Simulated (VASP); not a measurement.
# Ir3S in VASP: notebook

The runs below take Ir3S through single point, with PBE.

Program: VASP 6.6.1. These are calculated values, not measurements. Logs are shortened: lines on timing, memory, paths and dates and some standing lists are left out, and cuts for length are marked.

**1. The cell of the first run**

The cell holds a slab with vacuum, 4 atoms: a = 2.737 Å, b = 2.737 Å, c = 19.843 Å, α = 90.00°, β = 90.00°, γ = 120.00°.

**2. Single point, PBE (S over (4/6, 2/6) of the surface cell, its height relaxed)**

The input, INCAR:

```
SYSTEM = Ir3S
PREC     = Accurate       ! precision mode
ENCUT    = 520            ! plane-wave cutoff, eV
EDIFF    = 1E-7           ! SCF threshold, eV
ISMEAR   = 0              ! smearing method
SIGMA    = 0.1            ! smearing width, eV
LREAL    = .False.        ! projectors in reciprocal space
LASPH    = .True.         ! aspherical terms in the spheres
NELM     = 100            ! most SCF steps
ALGO     = Normal         ! electronic algorithm
ISIF     = 2              ! what is computed and relaxed
LWAVE    = .False.        ! write WAVECAR
LCHARG   = .False.        ! write CHGCAR
LDIPOL   = .True.       
IDIPOL   = 3            
DIPOL    = 0.5 0.5 0.362
GGA      = PE             ! functional
NBANDS   = 24             ! bands
```

The input, KPOINTS:

```
Automatic mesh
0
Gamma
  12 12 1
  0 0 0
```

The input, POSCAR:

```
Ir3S
1.0
    2.7367600872      0.0000000000      0.0000000000
   -1.3683800436      2.3701037596      0.0000000000
    0.0000000000      0.0000000000     19.8425800674
Ir S
3 1
Direct
    0.6666666667      0.3333333333      0.2015866881
    0.3333333333      0.6666666667      0.3110139949
    0.0000000000      0.0000000000      0.4204382716
    0.6666666667      0.3333333333      0.5153474038
```

Potentials or basis: VASP PAW PBE potentials, release 64 (Ir, S).

On the command line:

```bash
cat potpaw_PBE.64/Ir/POTCAR potpaw_PBE.64/S/POTCAR > POTCAR
mpirun -np 1 vasp_std > vasp.out
```

OUTCAR:

```text
SYSTEM = Ir3S
   PREC = Accurate
   ENCUT = 520
   EDIFF = 1E-7
   ISMEAR = 0
   LREAL = .False.
   LASPH = .True.
   NELM = 100
   ISIF = 2
   GGA = PE

 ion  position               nearest neighbor table
   1  0.667  0.333  0.202-   2 2.69   2 2.69   2 2.69
   2  0.333  0.667  0.311-   3 2.69   3 2.69   3 2.69   1 2.69   1 2.69   1 2.69
   3  0.000  0.000  0.420-   4 2.46   4 2.46   4 2.46   2 2.69   2 2.69   2 2.69
   4  0.667  0.333  0.515-   3 2.46   3 2.46   3 2.46

  LATTYP: Found a hexagonal cell.
 ALAT       =     2.7367600872
 C/A-ratio  =     7.2503907669

  Lattice vectors:

 A1 = (   2.7367600872,   0.0000000000,   0.0000000000)
 A2 = (  -1.3683800436,   2.3701037596,   0.0000000000)
 A3 = (   0.0000000000,   0.0000000000,  19.8425800674)

Analysis of symmetry for initial positions (statically):
=====================================================================
 Subroutine PRICEL returns:
 Original cell was already a primitive cell.

 Routine SETGRP: Setting up the symmetry group for a
 hexagonal supercell.

 Subroutine GETGRP returns: Found  6 space group operations
 (whereof  6 operations were pure point group operations)
 out of a pool of 24 trial point group operations.

The static configuration has the point symmetry C_3v.

Analysis of symmetry for dynamics (positions and initial velocities):
=====================================================================
 Subroutine PRICEL returns:
 Original cell was already a primitive cell.

 Routine SETGRP: Setting up the symmetry group for a
 hexagonal supercell.

 Subroutine GETGRP returns: Found  6 space group operations
 (whereof  6 operations were pure point group operations)
 out of a pool of 24 trial point group operations.

The dynamic configuration has the point symmetry C_3v.

 Subroutine INISYM returns: Found  6 space group operations
 (whereof  6 operations are pure point group operations),
 and found     1 'primitive' translations

----------------------------------------------------------------------------------------

                                     Primitive cell

  volume of cell :     128.7070

  direct lattice vectors                    reciprocal lattice vectors
     2.736760087  0.000000000  0.000000000     0.365395566  0.210961228  0.000000000
    -1.368380044  2.370103760  0.000000000     0.000000000  0.421922456  0.000000000
     0.000000000  0.000000000 19.842580067     0.000000000  0.000000000  0.050396672

  length of vectors
     2.736760087  2.736760087 19.842580067     0.421922456  0.421922456  0.050396672

  position of ions in fractional coordinates (direct lattice)
     0.666666667  0.333333333  0.201586688
     0.333333333  0.666666667  0.311013995
     0.000000000  0.000000000  0.420438272
     0.666666667  0.333333333  0.515347404

  ion indices of the primitive-cell ions
   primitive index   ion index
                 1           1
                 2           2
                 3           3
                 4           4

----------------------------------------------------------------------------------------

 KPOINTS: Automatic mesh

Automatic generation of k-mesh.
 Grid dimensions read from file:
 generate k-points for:   12   12    1

 Generating k-lattice:

  Cartesian coordinates                     Fractional coordinates (reciprocal lattice)
     0.030449630  0.017580102  0.000000000     0.083333333  0.000000000  0.000000000
     0.000000000  0.035160205  0.000000000     0.000000000  0.083333333  0.000000000
     0.000000000  0.000000000  0.050396672     0.000000000  0.000000000  1.000000000

  Length of vectors
     0.035160205  0.035160205  0.050396672

  Shift w.r.t. Gamma in fractional coordinates (k-lattice)
     0.000000000  0.000000000  0.000000000

 Subroutine IBZKPT returns following result:
 ===========================================

 Found     19 irreducible k-points:

 Following reciprocal coordinates:
            Coordinates               Weight
  0.000000  0.000000  0.000000      1.000000
  0.083333 -0.000000  0.000000      6.000000
  0.166667 -0.000000  0.000000      6.000000
  0.250000 -0.000000  0.000000      6.000000
  0.333333 -0.000000  0.000000      6.000000
  0.416667 -0.000000  0.000000      6.000000
[... 11 lines left out ...]
  0.333333  0.250000  0.000000     12.000000
  0.333333  0.333333  0.000000      2.000000
   k-points           NKPTS =     19   k-points in BZ     NKDIM =     19   number of bands    NBANDS=     24
   number of dos      NEDOS =    301   number of ions     NIONS =      4
   total plane-waves  NPLWV =  60000
   dimension x,y,z NGX =    20 NGY =   20 NGZ =  150
   dimension x,y,z NGXF=    40 NGYF=   40 NGZF=  300
   ions per type =               3   1
   NGX,Y,Z   is equivalent  to a cutoff of  12.15, 12.15, 12.57 a.u.
   NGXF,Y,Z  is equivalent  to a cutoff of  24.30, 24.30, 25.13 a.u.
 SYSTEM =  Ir3S
   PREC   = accura    normal or accurate (medium, high low for compatibility)
   ISTART =      0    job   : 0-new  1-cont  2-samecut
   ICHARG =      2    charge: 1-file 2-atom 10-const
   ISPIN  =      1    spin polarized calculation?
   LNONCOLLINEAR =      F non collinear calculations
   LSORBIT =      F    spin-orbit coupling
   LASPH  =      T    aspherical Exc in radial PAW
   ENCUT  =  520.0 eV  38.22 Ry    6.18 a.u.   5.09  5.09 36.89*2*pi/ulx,y,z
   NELM   =    100;   NELMIN=  2; NELMDL= -5     # of ELM steps
   EDIFF  = 0.1E-06   stopping-criterion for ELM
   LREAL  =      F    real-space projection
   EDIFFG = 0.1E-05   stopping-criterion for IOM
   NSW    =      0    number of steps for IOM
   IBRION =     -1    ionic relax: 0-MD 1-quasi-New 2-CG
   NFREE  =      0    steps in history (QN), initial steepest desc. (CG)
   ISIF   =      2    stress and relaxation
   ISYM   =      2    0-nonsym 1-usesym 2-fastsym
   POTIM  = 0.5000    time-step for ionic-motion
   TEBEG  =    0.0;   TEEND  =   0.0 temperature during run
   PSTRESS=    0.0 pullay stress
   NELECT =      33.0000    total number of electrons
   NUPDOWN=      -1.0000    fix difference up-down
   EMIN   =  10.00;   EMAX   =-10.00  energy-range for DOS
   EFERMI =   0.00;   METHOD = LEGACY
   ISMEAR =     0;   SIGMA  =   0.10  broadening in eV -4-tet -1-fermi 0-gaus
   EFERMI_NEDOS =   21; number of points for ismear=-14 and -15
   IALGO  =     38    algorithm
   IMIX   =      4    mixing-type and parameters
     AMIX     =   0.40;   BMIX     =  1.00
     AMIX_MAG =   1.60;   BMIX_MAG =  1.00
  volume/ion in A,a.u.               =      32.18       217.14
  Fermi-wavevector in a.u.,A,eV,Ry     =   1.040029  1.965370 14.716879  1.081660
  Thomas-Fermi vector in A             =   2.174586
   LORBIT       =      0    0 simple, 1 ext, 2 COOP (PROOUT), +10 PAW based schemes
   GGA     = PE    functional components
   LHFCALC =     F    Hartree Fock is set to
   AEXX    =    0.0000 exact exchange contribution
   IVDW    =     0    specifies the selected vdW correction
   LEPSILON=     F    determine dielectric tensor
   LRPA    =     F    only Hartree local field effects (RPA)
 non-spin polarized calculation
 Gauss-broadening in eV      SIGMA  =   0.10
  energy-cutoff  :      520.00
  volume of cell :      128.71
 maximum number of plane-waves:      3499
   NGX = 11   NGY = 11   NGZ = 73

 dipolmoment           0.000000      0.000000      0.108278 electrons x Angstroem

 number of electron      33.0000000 magnetization

 dipolmoment           0.000000      0.000000     -0.041214 electrons x Angstroem

 Free energy of the ion-electron system (eV)
  ---------------------------------------------------
  ext. energy  EPLUGINS =         0.00000000
  ---------------------------------------------------
  free energy    TOTEN  =       -28.91277614 eV

  energy without entropy =      -28.89690441  energy(sigma->0) =      -28.90484027

 E-fermi :   1.7045     XC(G=0):  -6.6669

 val. band max:        1.6658766083   @ k =   0.3333   0.3333   0.0000
 cond. band min:       1.7136078765   @ k =   0.4167   0.1667   0.0000
 fundamental gap:      0.0477312682
 Fermi energy:         1.7045363095

 k-point     1 :       0.0000    0.0000    0.0000
  band No.  band energies     occupation
      1     -15.2097      2.00000
      2      -8.6122      2.00000
      3      -7.1910      2.00000
      4      -6.0571      2.00000
      5      -3.5303      2.00000
      6      -2.4716      2.00000
[... 16 lines left out ...]
     23       5.3742      0.00000
     24       6.7579      0.00000

 k-point     2 :       0.0833   -0.0000    0.0000
  band No.  band energies     occupation
      1     -15.0580      2.00000
      2      -8.3577      2.00000
      3      -6.9450      2.00000
      4      -5.8041      2.00000
      5      -3.5790      2.00000
      6      -2.7237      2.00000
[... 16 lines left out ...]
     23       5.5966      0.00000
     24       6.9317      0.00000

 k-point     3 :       0.1667   -0.0000    0.0000
  band No.  band energies     occupation
      1     -14.6133      2.00000
      2      -7.6557      2.00000
      3      -6.3021      2.00000
      4      -5.1631      2.00000
      5      -3.8820      2.00000
      6      -3.1507      2.00000
[... 16 lines left out ...]
     23       6.2374      0.00000
     24       7.4222      0.00000
[... 379 lines left out ...]
 k-point    18 :       0.3333    0.2500    0.0000
  band No.  band energies     occupation
      1     -11.2544      2.00000
      2      -6.1172      2.00000
      3      -4.9923      2.00000
      4      -4.5991      2.00000
      5      -4.3270      2.00000
      6      -3.8122      2.00000
[... 16 lines left out ...]
     23       8.1826      0.00000
     24       9.0255      0.00000

 k-point    19 :       0.3333    0.3333    0.0000
  band No.  band energies     occupation
      1     -11.0227      2.00000
      2      -5.6745      2.00000
      3      -5.5012      2.00000
      4      -4.3731      2.00000
      5      -4.2760      2.00000
      6      -3.9157      2.00000
[... 16 lines left out ...]
     23       8.9119      0.00000
     24       8.9133      0.00000

------------------------ aborting loop because EDIFF is reached ----------------------------------------

 vacuum level on the upper side and lower side of the slab       (xc-potential included)        -0.711         0.419

  FORCE on cell =-STRESS in cart. coord.  units (eV):
  Direction    XX          YY          ZZ          XY          YZ          ZX
  --------------------------------------------------------------------------------------
  -------------------------------------------------------------------------------------
  Total        2.8358517      2.8358517      2.6635135      0.0000000      0.0000000      0.0000000
  in kB       35.3013952     35.3013952     33.1560861      0.0000000      0.0000000      0.0000000
  external PRESSURE =      34.5862922 kB  Pullay stress =       0.0000000 kB

 VOLUME and BASIS-vectors are now :
 -----------------------------------------------------------------------------
  energy-cutoff  :      520.00
  volume of cell :      128.71
      direct lattice vectors                 reciprocal lattice vectors
     2.736760087  0.000000000  0.000000000     0.365395566  0.210961228  0.000000000
    -1.368380044  2.370103760  0.000000000     0.000000000  0.421922456  0.000000000
     0.000000000  0.000000000 19.842580067     0.000000000  0.000000000  0.050396672

 POSITION                                       TOTAL-FORCE (eV/Angst)
 -----------------------------------------------------------------------------------
      1.36838      0.79003      4.00000        -0.000000     -0.000000     -0.296776
     -0.00000      1.58007      6.17132        -0.000000     -0.000000     -0.626964
      0.00000      0.00000      8.34258        -0.000000      0.000000      0.899495
      1.36838      0.79003     10.22582         0.000000     -0.000000      0.024245
 -----------------------------------------------------------------------------------
    total drift:                               -0.000000     -0.000000     -0.000137

  FREE ENERGIE OF THE ION-ELECTRON SYSTEM (eV)
  ---------------------------------------------------
  free  energy   TOTEN  =       -28.9127761398 eV

  energy  without entropy=      -28.8969044059  energy(sigma->0) =      -28.90484027

 vacuum level on the upper side and lower side of the slab         5.999         7.158
```

It took 2.4 min on 1 thread of AMD EPYC 7R13 (Zen 3), shared host; peak memory 0.22 GiB.

Results:

```yaml
Free_energy: -28.9128 eV
Largest_force: 0.899 eV/Å
Band_gap_on_the_k_mesh: none (metal or under the smearing width)
```

Forces on the atoms (eV/Å):
```
Ir   0.000  0.000 -0.297
Ir   0.000  0.000 -0.627
Ir   0.000  0.000  0.899
S    0.000  0.000  0.024
```

Levels at points of the mesh, in eV from the Fermi level:
| k point | band 14 | band 15 | band 16 | band 17 | band 18 | band 19 |
| --- | --- | --- | --- | --- | --- | --- |
| (0.00, 0.00, 0.00) | -1.68 | -1.68 | -0.98 | -0.98 | -0.22 | 0.39 |
| (0.50, 0.00, 0.00) | -0.22 | 0.42 | 0.54 | 0.85 | 1.34 | 1.54 |

**3. Single point, PBE (S over (0/6, 0/6) of the surface cell, its height relaxed)**

The input, INCAR:

```
SYSTEM = Ir3S
  PREC = Accurate
  ENCUT = 520
  EDIFF = 1E-6
  ISMEAR = 0
  SIGMA = 0.1
  LREAL = .FALSE.
  LASPH = .TRUE.
  NELM = 100
  ALGO = Normal
  ISIF = 2
  LWAVE = .FALSE.
  LCHARG = .FALSE.
  LDIPOL = .TRUE.
  IDIPOL = 3
  DIPOL = 0.5 0.5 0.366
  GGA = PE
  NBANDS = 24
```

The input, KPOINTS:

```
Automatic mesh
0
G
  12 12 1
  0 0 0
```

Edit POSCAR of step 2 so:

```diff
@@ -11,2 +11,2 @@
     0.0000000000      0.0000000000      0.4204382716
-    0.6666666667      0.3333333333      0.5153474038
+    0.0000000000      0.0000000000      0.5328545586
```

Potentials or basis: VASP PAW PBE potentials, release 64 (Ir, S).

On the command line:

```bash
cat potpaw_PBE.64/Ir/POTCAR potpaw_PBE.64/S/POTCAR > POTCAR
mpirun -np 1 vasp_std > vasp.out
```

Run time: 2.1 min. Hardware: 1 thread of AMD EPYC 7R13 (Zen 3), shared host; peak memory 0.23 GiB.

Results (log left out):

```
Free energy            : -29.3337 eV
Largest force          : 0.533 eV/Å
Band gap on the k mesh : none (metal or under the smearing width)
```

Forces in eV/Å, atoms in the order of the input:
```
Ir   0.000  0.000 -0.262
Ir   0.000  0.000 -0.324
Ir   0.000  0.000  0.533
S    0.000  0.000  0.053
```

Levels at points of the mesh, in eV from the Fermi level:
```csv
k point,band 15,band 16,band 17,band 18,band 19,band 20
"(0.00, 0.00, 0.00)",-1.25,-0.68,-0.68,-0.15,0.57,0.57
"(0.50, 0.00, 0.00)",0.89,0.90,1.28,1.40,1.60,1.67
```

The run has no spin-orbit coupling, so splittings on Ir are missing.
